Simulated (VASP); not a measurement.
# InAg (Pm-3m) in VASP: further runs, part 2 of 2

VASP 6.6.1. The steps go on from the part before.

## (5) Single point, r2SCAN

Contents of POSCAR:

```
InAg
1.0
    3.4647886600      0.0000000000      0.0000000000
    0.0000000000      3.4647886600      0.0000000000
    0.0000000000      0.0000000000      3.4647886600
In Ag
1 1
Direct
    0.5000000000      0.5000000000      0.5000000000
    0.0000000000      0.0000000000      0.0000000000
```

Contents of INCAR.step1:

```
SYSTEM = InAg
ALGO     = Normal         ! electronic algorithm
EDIFF    = 1E-5           ! SCF threshold, eV
ENCUT    = 550            ! plane-wave cutoff, eV
GGA      = PE             ! functional
GGA_COMPAT= .FALSE.      
ISMEAR   = 1              ! smearing method
LASPH    = .TRUE.         ! aspherical terms in the spheres
LCHARG   = .FALSE.        ! write CHGCAR
LREAL    = .FALSE.        ! projectors in reciprocal space
LWAVE    = .TRUE.         ! write WAVECAR
NBANDS   = 19             ! bands
NELM     = 120            ! most SCF steps
PREC     = Accurate       ! precision mode
SIGMA    = 0.2            ! smearing width, eV
```

Contents of INCAR.step2:

```
SYSTEM = InAg
ALGO     = Normal         ! electronic algorithm
EDIFF    = 1E-6           ! SCF threshold, eV
ENCUT    = 550            ! plane-wave cutoff, eV
GGA_COMPAT= .FALSE.      
ISIF     = 2              ! what is computed and relaxed
ISMEAR   = 1              ! smearing method
ISTART   = 1            
LASPH    = .TRUE.         ! aspherical terms in the spheres
LCHARG   = .TRUE.         ! write CHGCAR
LELF     = .TRUE.         ! ELF
LMIXTAU  = .TRUE.       
LREAL    = .FALSE.        ! projectors in reciprocal space
LVHAR    = .TRUE.       
LWAVE    = .FALSE.        ! write WAVECAR
METAGGA  = R2SCAN         ! meta-GGA
NBANDS   = 19             ! bands
NELM     = 120            ! most SCF steps
PREC     = Accurate       ! precision mode
SIGMA    = 0.2            ! smearing width, eV
```

Contents of KPOINTS:

```
k-points
0
G
  6 6 6
  0 0 0
```

Potentials or basis: VASP PAW PBE potentials, release 64 (In_d, Ag).

Launch:

```sh
> cat potpaw_PBE.64/In_d/POTCAR potpaw_PBE.64/Ag/POTCAR > POTCAR
> cp INCAR.step1 INCAR
> mpirun -np 1 vasp_std > vasp.out
> cp INCAR.step2 INCAR
> mpirun -np 1 vasp_std > vasp.out
```

OUTCAR:

```text
SYSTEM = InAg
   EDIFF = 1E-6
   ENCUT = 550
   ISIF = 2
   ISMEAR = 1
   ISTART = 1
   LASPH = .TRUE.
   LREAL = .FALSE.
   METAGGA = R2SCAN
   NELM = 120
   PREC = Accurate

 ion  position               nearest neighbor table
   1  0.500  0.500  0.500-   2 3.00   2 3.00   2 3.00   2 3.00   2 3.00   2 3.00   2 3.00   2 3.00

   2  0.000  0.000  0.000-   1 3.00   1 3.00   1 3.00   1 3.00   1 3.00   1 3.00   1 3.00   1 3.00

  LATTYP: Found a simple cubic cell.
 ALAT       =     3.4647886600

  Lattice vectors:

 A1 = (   3.4647886600,   0.0000000000,   0.0000000000)
 A2 = (   0.0000000000,   3.4647886600,   0.0000000000)
 A3 = (   0.0000000000,   0.0000000000,   3.4647886600)

Analysis of symmetry for initial positions (statically):
=====================================================================
 Subroutine PRICEL returns:
 Original cell was already a primitive cell.

 Routine SETGRP: Setting up the symmetry group for a
 simple cubic supercell.

 Subroutine GETGRP returns: Found 48 space group operations
 (whereof 48 operations were pure point group operations)
 out of a pool of 48 trial point group operations.

The static configuration has the point symmetry O_h .

Analysis of symmetry for dynamics (positions and initial velocities):
=====================================================================
 Subroutine PRICEL returns:
 Original cell was already a primitive cell.

 Routine SETGRP: Setting up the symmetry group for a
 simple cubic supercell.

 Subroutine GETGRP returns: Found 48 space group operations
 (whereof 48 operations were pure point group operations)
 out of a pool of 48 trial point group operations.

The dynamic configuration has the point symmetry O_h .

 Subroutine INISYM returns: Found 48 space group operations
 (whereof 48 operations are pure point group operations),
 and found     1 'primitive' translations

[... 105 lines left out ...]
   EFERMI_NEDOS =   21; number of points for ismear=-14 and -15
   IALGO  =     38    algorithm
   IMIX   =      4    mixing-type and parameters
     AMIX     =   0.40;   BMIX     =  1.00
     AMIX_MAG =   1.60;   BMIX_MAG =  1.00
  volume/ion in A,a.u.               =      20.80       140.34
  Fermi-wavevector in a.u.,A,eV,Ry     =   1.362914  2.575534 25.273297  1.857535
  Thomas-Fermi vector in A             =   2.489362
   LORBIT       =      0    0 simple, 1 ext, 2 COOP (PROOUT), +10 PAW based schemes
   METAGGA = R2SCAN    functional components
   LHFCALC =     F    Hartree Fock is set to
   AEXX    =    0.0000 exact exchange contribution
   IVDW    =     0    specifies the selected vdW correction
   LEPSILON=     F    determine dielectric tensor
   LRPA    =     F    only Hartree local field effects (RPA)
 non-spin polarized calculation
 Methfessel and Paxton  Order N= 1 SIGMA  =   0.20
  energy-cutoff  :      550.00
  volume of cell :       41.59
 maximum number of plane-waves:      1233
 NGX is ok and might be reduce to    28
   NGX = 13   NGY = 13   NGZ = 13

 number of electron      24.0000007 magnetization

 Free energy of the ion-electron system (eV)
  ---------------------------------------------------
  ext. energy  EPLUGINS =         0.00000000
  ---------------------------------------------------
  free energy    TOTEN  =       -43.85385554 eV

  energy without entropy =      -43.84807211  energy(sigma->0) =      -43.85192773

 E-fermi :   8.5859     XC(G=0): -12.1092

 val. band max:        8.5322928270   @ k =   0.3333   0.3333   0.1667
 cond. band min:       8.6374524154   @ k =   0.5000   0.5000   0.3333
 fundamental gap:      0.1051595883
 Fermi energy:         8.5858910868

 k-point     1 :       0.0000    0.0000    0.0000
  band No.  band energies     occupation
      1      -6.9304      2.00000
      2      -6.9304      2.00000
      3      -6.6714      2.00000
      4      -6.6714      2.00000
      5      -6.6714      2.00000
      6      -1.3341      2.00000
[... 417 lines left out ...]
      6       2.3734      2.00000
[... 11 lines left out ...]
     18      12.0482     -0.00000
     19      32.6561      0.00000

------------------------ aborting loop because EDIFF is reached ----------------------------------------

  FORCE on cell =-STRESS in cart. coord.  units (eV):
  Direction    XX          YY          ZZ          XY          YZ          ZX
  --------------------------------------------------------------------------------------
  -------------------------------------------------------------------------------------
  Total       -0.0284590     -0.0284590     -0.0284590     -0.0000000     -0.0000000     -0.0000000
  in kB       -1.0962253     -1.0962253     -1.0962253     -0.0000000     -0.0000000     -0.0000000
  external PRESSURE =      -1.0962253 kB  Pullay stress =       0.0000000 kB

 VOLUME and BASIS-vectors are now :
 -----------------------------------------------------------------------------
  energy-cutoff  :      550.00
  volume of cell :       41.59
      direct lattice vectors                 reciprocal lattice vectors
     3.464788660  0.000000000  0.000000000     0.288617892  0.000000000  0.000000000
     0.000000000  3.464788660  0.000000000     0.000000000  0.288617892  0.000000000
     0.000000000  0.000000000  3.464788660     0.000000000  0.000000000  0.288617892

 POSITION                                       TOTAL-FORCE (eV/Angst)
 -----------------------------------------------------------------------------------
      1.73239      1.73239      1.73239         0.000000      0.000000      0.000000
      0.00000      0.00000      0.00000         0.000000      0.000000      0.000000
 -----------------------------------------------------------------------------------
    total drift:                                0.000000      0.000000      0.000000

  FREE ENERGIE OF THE ION-ELECTRON SYSTEM (eV)
  ---------------------------------------------------
  free  energy   TOTEN  =       -43.8538555402 eV

  energy  without entropy=      -43.8480721085  energy(sigma->0) =      -43.85192773
```

OSZICAR.step1:

```text
N       E                     dE             d eps       ncg     rms          rms(c)
DAV:   1     0.177680040334E+03    0.17768E+03   -0.12415E+04   787   0.171E+03
DAV:   2     0.485762267761E+01   -0.17282E+03   -0.16623E+03   772   0.372E+02
DAV:   3    -0.534136056175E+01   -0.10199E+02   -0.10111E+02   887   0.900E+01
DAV:   4    -0.556539893448E+01   -0.22404E+00   -0.22389E+00   914   0.123E+01
DAV:   5    -0.557412827264E+01   -0.87293E-02   -0.87287E-02  1000   0.251E+00    0.548E+00
DAV:   6    -0.523168304842E+01    0.34245E+00   -0.16515E+00   840   0.116E+01    0.380E+00
DAV:   7    -0.521673828734E+01    0.14945E-01   -0.45417E-02   925   0.286E+00    0.205E+00
DAV:   8    -0.521109804784E+01    0.56402E-02   -0.80834E-03  1038   0.130E+00    0.230E-01
DAV:   9    -0.521082309697E+01    0.27495E-03   -0.15322E-03   982   0.639E-01    0.105E-01
DAV:  10    -0.521082613116E+01   -0.30342E-05   -0.14053E-04   855   0.114E-01    0.252E-02
DAV:  11    -0.521082686526E+01   -0.73409E-06   -0.64070E-06   465   0.375E-02
   1 F= -.52108269E+01 E0= -.52102771E+01  d E =-.164918E-02
```

It took 1.8 min on 1 thread of Intel Xeon 8259CL, shared host; peak memory 0.17 GiB.

What came out:

| Property | Result |
| --- | --- |
| Free energy | -43.8539 eV |
| Pressure | -0.1 GPa |
| Band gap on the k mesh | zero (band 12 reaches 11.89 eV, above the bottom of band 13 at 7.32 eV) |

Levels at points of the mesh, in eV from the Fermi level:
| k point | band 8 | band 9 | band 10 | band 11 | band 12 | band 13 | band 14 | band 15 | band 16 | band 17 |
| --- | --- | --- | --- | --- | --- | --- | --- | --- | --- | --- |
| (0.00, 0.00, 0.00) | -5.75 | -4.91 | -4.91 | -4.91 | 3.31 | 3.31 | 3.31 | 6.63 | 8.52 | 8.52 |
| (0.50, 0.00, 0.00) | -5.72 | -5.40 | -5.40 | -4.94 | -3.68 | 7.51 | 7.51 | 8.96 | 8.96 | 9.04 |
| (0.50, 0.50, 0.00) | -5.14 | -5.14 | -4.59 | -2.65 | -2.65 | -1.26 | 0.40 | 8.20 | 10.51 | 10.51 |
| (0.50, 0.50, 0.50) | -6.21 | -4.57 | -4.57 | -1.10 | 2.26 | 2.26 | 2.26 | 2.71 | 2.71 | 2.71 |

Caveat: the PAW data sets were made with another functional, which shifts forces and pressure a little; spin-orbit coupling is left out, which moves the levels of the heavy elements.

## (6) Summary

```tsv
k mesh	gap on the mesh (eV)	pressure (GPa)
3 × 3 × 3	none	0.5
4 × 4 × 4	none	-1.7
5 × 5 × 5	none	1.0
6 × 6 × 6	none	-0.1
```

Alike in all rows: task single point; level r2SCAN; potentials or basis VASP PAW PBE potentials, release 64 (In_d, Ag); no spin polarisation; cell as given; cutoff (eV) 550; smearing methfessel-paxton 0.2 eV.

Caveats: some runs use coarse meshes; the PAW data sets were made with another functional, which shifts forces and pressure a little; spin-orbit coupling is left out, which moves the levels of the heavy elements.

Total energies depend on the potentials used, so only differences within one code and one set of settings carry meaning.
